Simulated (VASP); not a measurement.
# CdPd (P4/mmm) in VASP: a series of runs

CdPd is run at these levels: PBEsol; tasks: electric field gradients.

All numbers are computed with VASP 6.6.1; they aren't measurements. Logs are shortened: lines on timing, memory, paths and dates and some standing lists are left out, and cuts for length are marked.

## (1) The cell of the first run

Symmetry: P4/mmm, No. 123, tetragonal system. The conventional cell has a = 2.966 Å, b = 2.966 Å, c = 3.557 Å, α = 90.00°, β = 90.00°, γ = 90.00°. Cd (site symmetry 4/mmm) has 8 Pd at 2.75 Å and 6 Cd at 2.97 to 3.56 Å within 3.6 Å. Pd (site symmetry 4/mmm) has 8 Cd at 2.75 Å and 6 Pd at 2.97 to 3.56 Å within 3.6 Å.

## (2) Electric field gradients, PBEsol (15.64 Å³/atom)

Input file INCAR:

```
PREC     = Accurate       # precision mode
ENCUT    = 520            # plane-wave cutoff, eV
EDIFF    = 1E-8           # SCF threshold, eV
ISMEAR   = -1             # smearing method
SIGMA    = 0.05           # smearing width, eV
LREAL    = F              # projectors in reciprocal space
LASPH    = T              # aspherical terms in the spheres
NELM     = 80             # most SCF steps
ALGO     = Normal         # electronic algorithm
ISIF     = 2              # what is computed and relaxed
LWAVE    = F              # write WAVECAR
LCHARG   = F              # write CHGCAR
GGA      = PS             # functional
LEFG     = T            
NBANDS   = 18             # bands
```

Input file KPOINTS:

```
regular mesh
0
Gamma
  11 11 9
```

Input file POSCAR:

```
CdPd
1.0
    2.9657949028      0.0000000000      0.0000000000
    0.0000000000      2.9657949028      0.0000000000
    0.0000000000      0.0000000000      3.5568771608
Cd Pd
1 1
Direct
    0.0000000000      0.0000000000      0.0000000000
    0.5000000000      0.5000000000      0.5000000000
```

Potentials or basis: VASP PAW PBE potentials, release 64 (Cd, Pd).

Launch:

```bash
> cat potpaw_PBE.64/Cd/POTCAR potpaw_PBE.64/Pd/POTCAR > POTCAR
> mpirun -np 1 vasp_std > vasp.out
```

OUTCAR:

```text
PREC = Accurate
   ENCUT = 520
   EDIFF = 1E-8
   ISMEAR = -1
   LREAL = F
   LASPH = T
   NELM = 80
   ISIF = 2
   GGA = PS

 ion  position               nearest neighbor table
   1  0.000  0.000  0.000-   2 2.75   2 2.75   2 2.75   2 2.75   2 2.75   2 2.75   2 2.75   2 2.75

   2  0.500  0.500  0.500-   1 2.75   1 2.75   1 2.75   1 2.75   1 2.75   1 2.75   1 2.75   1 2.75

  LATTYP: Found a simple tetragonal cell.
 ALAT       =     2.9657949028
 C/A-ratio  =     1.1992997754

  Lattice vectors:

 A1 = (   2.9657949028,   0.0000000000,   0.0000000000)
 A2 = (   0.0000000000,   2.9657949028,   0.0000000000)
 A3 = (   0.0000000000,   0.0000000000,   3.5568771608)

Analysis of symmetry for initial positions (statically):
=====================================================================
 Subroutine PRICEL returns:
 Original cell was already a primitive cell.

 Routine SETGRP: Setting up the symmetry group for a
 simple tetragonal supercell.

 Subroutine GETGRP returns: Found 16 space group operations
 (whereof 16 operations were pure point group operations)
 out of a pool of 16 trial point group operations.

The static configuration has the point symmetry D_4h.

Analysis of symmetry for dynamics (positions and initial velocities):
=====================================================================
 Subroutine PRICEL returns:
 Original cell was already a primitive cell.

 Routine SETGRP: Setting up the symmetry group for a
 simple tetragonal supercell.

 Subroutine GETGRP returns: Found 16 space group operations
 (whereof 16 operations were pure point group operations)
 out of a pool of 16 trial point group operations.

The dynamic configuration has the point symmetry D_4h.

 Subroutine INISYM returns: Found 16 space group operations
 (whereof 16 operations are pure point group operations),
 and found     1 'primitive' translations

----------------------------------------------------------------------------------------

                                     Primitive cell

  volume of cell :      31.2861

  direct lattice vectors                    reciprocal lattice vectors
[... 120 lines left out ...]
  volume of cell :       31.29
 maximum number of plane-waves:       861
 NGX is ok and might be reduce to    24
   NGX = 11   NGY = 11   NGZ = 13

 number of electron      22.0000006 magnetization

 Free energy of the ion-electron system (eV)
  ---------------------------------------------------
  ext. energy  EPLUGINS =         0.00000000
  ---------------------------------------------------
  free energy    TOTEN  =        -7.94181768 eV

  energy without entropy =       -7.93898264  energy(sigma->0) =       -7.94040016

 E-fermi :   6.9831     XC(G=0): -13.0072

 val. band max:        6.9571911085   @ k =   0.4545   0.0000   0.3333
 cond. band min:       6.9950836172   @ k =   0.2727   0.1818   0.4444
 fundamental gap:      0.0378925087
 Fermi energy:         6.9831071344

 k-point     1 :       0.0000    0.0000    0.0000
  band No.  band energies     occupation
      1      -2.6915      2.00000
      2      -2.5763      2.00000
      3      -2.1310      2.00000
      4      -1.4872      2.00000
      5      -1.4872      2.00000
      6      -1.1884      2.00000
[... 481 lines left out ...]
      5      -1.3004      2.00000
      6      -1.2585      2.00000
[... 10 lines left out ...]
     17      22.8841      0.00000
     18      24.3747      0.00000

 [... further k-points ...]

------------------------ aborting loop because EDIFF is reached ----------------------------------------

  FORCE on cell =-STRESS in cart. coord.  units (eV):
  Direction    XX          YY          ZZ          XY          YZ          ZX
  --------------------------------------------------------------------------------------
  -------------------------------------------------------------------------------------
  Total        1.7646789      1.7646789      1.9737460      0.0000000      0.0000000      0.0000000
  in kB       90.3701873     90.3701873    101.0766277      0.0000000      0.0000000      0.0000000
  external PRESSURE =      93.9390008 kB  Pullay stress =       0.0000000 kB

 VOLUME and BASIS-vectors are now :
 -----------------------------------------------------------------------------
  energy-cutoff  :      520.00
  volume of cell :       31.29
      direct lattice vectors                 reciprocal lattice vectors
     2.965794903  0.000000000  0.000000000     0.337177732  0.000000000  0.000000000
     0.000000000  2.965794903  0.000000000     0.000000000  0.337177732  0.000000000
     0.000000000  0.000000000  3.556877161     0.000000000  0.000000000  0.281145498

 POSITION                                       TOTAL-FORCE (eV/Angst)
 -----------------------------------------------------------------------------------
      0.00000      0.00000      0.00000         0.000000      0.000000      0.000000
      1.48290      1.48290      1.77844         0.000000      0.000000      0.000000
 -----------------------------------------------------------------------------------
    total drift:                                0.000000      0.000000     -0.000000

  FREE ENERGIE OF THE ION-ELECTRON SYSTEM (eV)
  ---------------------------------------------------
  free  energy   TOTEN  =        -7.9418176834 eV

  energy  without entropy=       -7.9389826373  energy(sigma->0) =       -7.94040016

 Electric field gradients (V/A^2)
---------------------------------------------------------------------
 ion       V_xx      V_yy      V_zz      V_xy      V_xz      V_yz
---------------------------------------------------------------------
   1      17.497    17.497   -34.994    -0.000    -0.000    -0.000
   2     -15.482   -15.482    30.965     0.000    -0.000    -0.000
---------------------------------------------------------------------

 Electric field gradients after diagonalization (V/A^2)
 (convention: |V_zz| > |V_xx| > |V_yy|)
----------------------------------------------------------------------
 ion       V_xx      V_yy      V_zz     asymmetry (V_yy - V_xx)/ V_zz
----------------------------------------------------------------------
   1      17.497    17.497   -34.994       0.000
   2     -15.482   -15.482    30.965       0.000
----------------------------------------------------------------------

           NMR quadrupolar parameters

 Cq : quadrupolar parameter    Cq=e*Q*V_zz/h
 eta: asymmetry parameters     (V_yy - V_xx)/ V_zz
 Q  : nuclear electric quadrupole moment in mb (millibarn)
----------------------------------------------------------------------
 ion       Cq(MHz)       eta       Q (mb)
----------------------------------------------------------------------
   1      -0.085       0.000       1.000
   2       0.075       0.000       1.000
----------------------------------------------------------------------
```

OSZICAR:

```text
N       E                     dE             d eps       ncg     rms          rms(c)
DAV:   1     0.148000253396E+03    0.14800E+03   -0.12258E+04  3860   0.126E+03
DAV:   2    -0.519531306966E+01   -0.15320E+03   -0.14591E+03  3904   0.308E+02
DAV:   3    -0.828384671751E+01   -0.30885E+01   -0.30808E+01  4352   0.505E+01
DAV:   4    -0.829733278272E+01   -0.13486E-01   -0.13484E-01  4174   0.297E+00
DAV:   5    -0.829749453318E+01   -0.16175E-03   -0.16175E-03  4270   0.366E-01    0.938E+00
DAV:   6    -0.798753113802E+01    0.30996E+00   -0.52189E-01  4432   0.108E+01    0.613E+00
DAV:   7    -0.794635583160E+01    0.41175E-01   -0.71558E-02  4146   0.316E+00    0.265E+00
DAV:   8    -0.794214184089E+01    0.42140E-02   -0.18554E-02  4190   0.172E+00    0.394E-01
DAV:   9    -0.794181486520E+01    0.32698E-03   -0.12309E-03  3986   0.355E-01    0.855E-02
DAV:  10    -0.794181454354E+01    0.32166E-06   -0.65246E-05  3990   0.703E-02    0.289E-02
DAV:  11    -0.794181791321E+01   -0.33697E-05   -0.86779E-06  4260   0.310E-02    0.719E-03
DAV:  12    -0.794181777165E+01    0.14156E-06   -0.44922E-07  3984   0.533E-03    0.373E-03
DAV:  13    -0.794181770353E+01    0.68125E-07   -0.26120E-08  4194   0.172E-03    0.453E-04
DAV:  14    -0.794181769211E+01    0.11415E-07   -0.10031E-09  2008   0.352E-04    0.126E-04
DAV:  15    -0.794181768188E+01    0.10231E-07   -0.86402E-11  1964   0.927E-05    0.133E-05
DAV:  16    -0.794181768338E+01   -0.15016E-08   -0.11908E-11  1950   0.346E-05
   1 F= -.79418177E+01 E0= -.79404002E+01  d E =-.283505E-02
```

Wall time 34 s (1 thread of Intel Xeon 8481C, shared host); peak memory 0.19 GiB.

What came out:

* Free energy: -7.9418 eV
* Pressure: 9.4 GPa
* Band gap on the k mesh: zero (bands 11 and 12 overlap by 5.40 eV)
* Largest electric field gradient by atom: Cd -35.0; Pd +31.0 V/Å²

Stress tensor (GPa, compression positive):
```
 9.04  0.00  0.00
 0.00  9.04  0.00
 0.00  0.00 10.11
```

Electric field gradients, principal values (V/Å²):
```csv
atom,least,middle,greatest (by size)
1 Cd,17.497,17.497,-34.994
2 Pd,-15.482,-15.482,30.965
```

Caveat: the cell stands under pressure; without QUAD_EFG the Cq values of the log hold for a quadrupole moment of 1 mb, not for the nuclei; the PAW data sets were made with another functional, which shifts forces and pressure a little.

## (3) Electric field gradients, PBEsol (zz strain of +1 %)

Input file INCAR:

```
SYSTEM = CdPd
PREC = Accurate
ENCUT = 400
EDIFF = 1E-8
ISMEAR = -1
SIGMA = 0.05
LREAL = .False.
LASPH = .True.
NELM = 120
ALGO = Normal
ISIF = 2
LWAVE = .False.
LCHARG = .False.
GGA = PS
LEFG = .True.
NBANDS = 18
GGA_COMPAT = .False.
```

Input file KPOINTS:

```
regular mesh
0
Gamma
  11 11 9
  0 0 0
```

Input file POSCAR:

```
CdPd
1.0
    3.0276000000      0.0000000000      0.0000000000
    0.0000000000      3.0276000000      0.0000000000
    0.0000000000      0.0000000000      3.6673100000
Cd Pd
1 1
Direct
    0.0000000000      0.0000000000      0.0000000000
    0.5000000000      0.5000000000      0.5000000000
```

Potentials or basis: VASP PAW PBE potentials, release 64 (Cd, Pd).

Launch:

```bash
> cat potpaw_PBE.64/Cd/POTCAR potpaw_PBE.64/Pd/POTCAR > POTCAR
> mpirun -np 1 vasp_std > vasp.out
```

OUTCAR:

```text
SYSTEM = CdPd
   PREC = Accurate
   ENCUT = 400
   EDIFF = 1E-8
   ISMEAR = -1
   LREAL = .False.
   LASPH = .True.
   NELM = 120
   ISIF = 2
   GGA = PS

 ion  position               nearest neighbor table
   1  0.000  0.000  0.000-   2 2.82   2 2.82   2 2.82   2 2.82   2 2.82   2 2.82   2 2.82   2 2.82

   2  0.500  0.500  0.500-   1 2.82   1 2.82   1 2.82   1 2.82   1 2.82   1 2.82   1 2.82   1 2.82

  LATTYP: Found a simple tetragonal cell.
 ALAT       =     3.0276000000
 C/A-ratio  =     1.2112927732

  Lattice vectors:

 A1 = (   3.0276000000,   0.0000000000,   0.0000000000)
 A2 = (   0.0000000000,   3.0276000000,   0.0000000000)
 A3 = (   0.0000000000,   0.0000000000,   3.6673100000)

Analysis of symmetry for initial positions (statically):
=====================================================================
 Subroutine PRICEL returns:
 Original cell was already a primitive cell.

 Routine SETGRP: Setting up the symmetry group for a
 simple tetragonal supercell.

 Subroutine GETGRP returns: Found 16 space group operations
 (whereof 16 operations were pure point group operations)
 out of a pool of 16 trial point group operations.

The static configuration has the point symmetry D_4h.

Analysis of symmetry for dynamics (positions and initial velocities):
=====================================================================
 Subroutine PRICEL returns:
 Original cell was already a primitive cell.

 Routine SETGRP: Setting up the symmetry group for a
 simple tetragonal supercell.

 Subroutine GETGRP returns: Found 16 space group operations
 (whereof 16 operations were pure point group operations)
[... 160 lines left out ...]
      2      -3.0556      2.00000
      3      -2.4706      2.00000
      4      -2.1723      2.00000
      5      -2.1723      2.00000
      6      -1.9234      2.00000
[... 481 lines left out ...]
      5      -2.0251      2.00000
      6      -1.6744      2.00000
[... 10 lines left out ...]
     17      21.3140      0.00000
     18      23.1615      0.00000

 [... further k-points ...]

------------------------ aborting loop because EDIFF is reached ----------------------------------------

  FORCE on cell =-STRESS in cart. coord.  units (eV):
  Direction    XX          YY          ZZ          XY          YZ          ZX
  --------------------------------------------------------------------------------------
  -------------------------------------------------------------------------------------
  Total       -0.5685375     -0.5685375     -0.4912807      0.0000000      0.0000000      0.0000000
  in kB      -27.0972415    -27.0972415    -23.4150807      0.0000000      0.0000000      0.0000000
  external PRESSURE =     -25.8698546 kB  Pullay stress =       0.0000000 kB

 VOLUME and BASIS-vectors are now :
 -----------------------------------------------------------------------------
  energy-cutoff  :      400.00
  volume of cell :       33.62
      direct lattice vectors                 reciprocal lattice vectors
     3.027600000  0.000000000  0.000000000     0.330294623  0.000000000  0.000000000
     0.000000000  3.027600000  0.000000000     0.000000000  0.330294623  0.000000000
     0.000000000  0.000000000  3.667310000     0.000000000  0.000000000  0.272679430

 POSITION                                       TOTAL-FORCE (eV/Angst)
 -----------------------------------------------------------------------------------
      0.00000      0.00000      0.00000         0.000000      0.000000      0.000000
      1.51380      1.51380      1.83366         0.000000      0.000000      0.000000
 -----------------------------------------------------------------------------------
    total drift:                               -0.000000      0.000000      0.000000

  FREE ENERGIE OF THE ION-ELECTRON SYSTEM (eV)
  ---------------------------------------------------
  free  energy   TOTEN  =        -7.9920226063 eV

  energy  without entropy=       -7.9886562692  energy(sigma->0) =       -7.99033944

 Electric field gradients (V/A^2)
---------------------------------------------------------------------
 ion       V_xx      V_yy      V_zz      V_xy      V_xz      V_yz
---------------------------------------------------------------------
   1      16.272    16.272   -32.545    -0.000    -0.000     0.000
   2     -14.705   -14.705    29.410    -0.000     0.000     0.000
---------------------------------------------------------------------

 Electric field gradients after diagonalization (V/A^2)
 (convention: |V_zz| > |V_xx| > |V_yy|)
----------------------------------------------------------------------
 ion       V_xx      V_yy      V_zz     asymmetry (V_yy - V_xx)/ V_zz
----------------------------------------------------------------------
   1      16.272    16.272   -32.545       0.000
   2     -14.705   -14.705    29.410       0.000
----------------------------------------------------------------------

           NMR quadrupolar parameters

 Cq : quadrupolar parameter    Cq=e*Q*V_zz/h
 eta: asymmetry parameters     (V_yy - V_xx)/ V_zz
 Q  : nuclear electric quadrupole moment in mb (millibarn)
----------------------------------------------------------------------
 ion       Cq(MHz)       eta       Q (mb)
----------------------------------------------------------------------
   1      -0.079       0.000       1.000
   2       0.071       0.000       1.000
----------------------------------------------------------------------
```

stdout:

```text
POSCAR found type information on POSCAR CdPd
 POSCAR found :  2 types and       2 ions
 scaLAPACK will be used
 -----------------------------------------------------------------------------
|                                                                             |
|                                                                             |
|     You enforced a specific xc type in the INCAR file but a different       |
|     I HOPE YOU KNOW WHAT YOU ARE DOING!                                     |
|                                                                             |
 -----------------------------------------------------------------------------

 LDA part: xc-table for (Slater+PW92), standard interpolation
 POSCAR, INCAR and KPOINTS ok, starting setup
 FFT: planning ... GRIDC
 FFT: planning ... GRID_SOFT
 FFT: planning ... GRID
 WAVECAR not read
 entering main loop
ion   1

ion   2
```

Wall time 22 s (1 thread of Intel Xeon 8481C, shared host); peak memory 0.16 GiB.

Results:

```yaml
Free_energy: -7.9920 eV
Pressure: -2.6 GPa
Band_gap_on_the_k_mesh: zero (bands 11 and 12 overlap by 4.97 eV)
Largest_electric_field_gradient_by_atom: Cd -32.5; Pd +29.4 V/Å²
```

Electric field gradients, principal values (V/Å²):
```tsv
atom	least	middle	greatest (by size)
1 Cd	16.272	16.272	-32.545
2 Pd	-14.705	-14.705	29.410
```

Caveat: the cell differs from its parent crystal (zz strain of +1 %); without QUAD_EFG the Cq values of the log hold for a quadrupole moment of 1 mb, not for the nuclei; the PAW data sets were made with another functional, which shifts forces and pressure a little.

The gap in the log of VASP goes by the Fermi energy; the results here count the filled bands.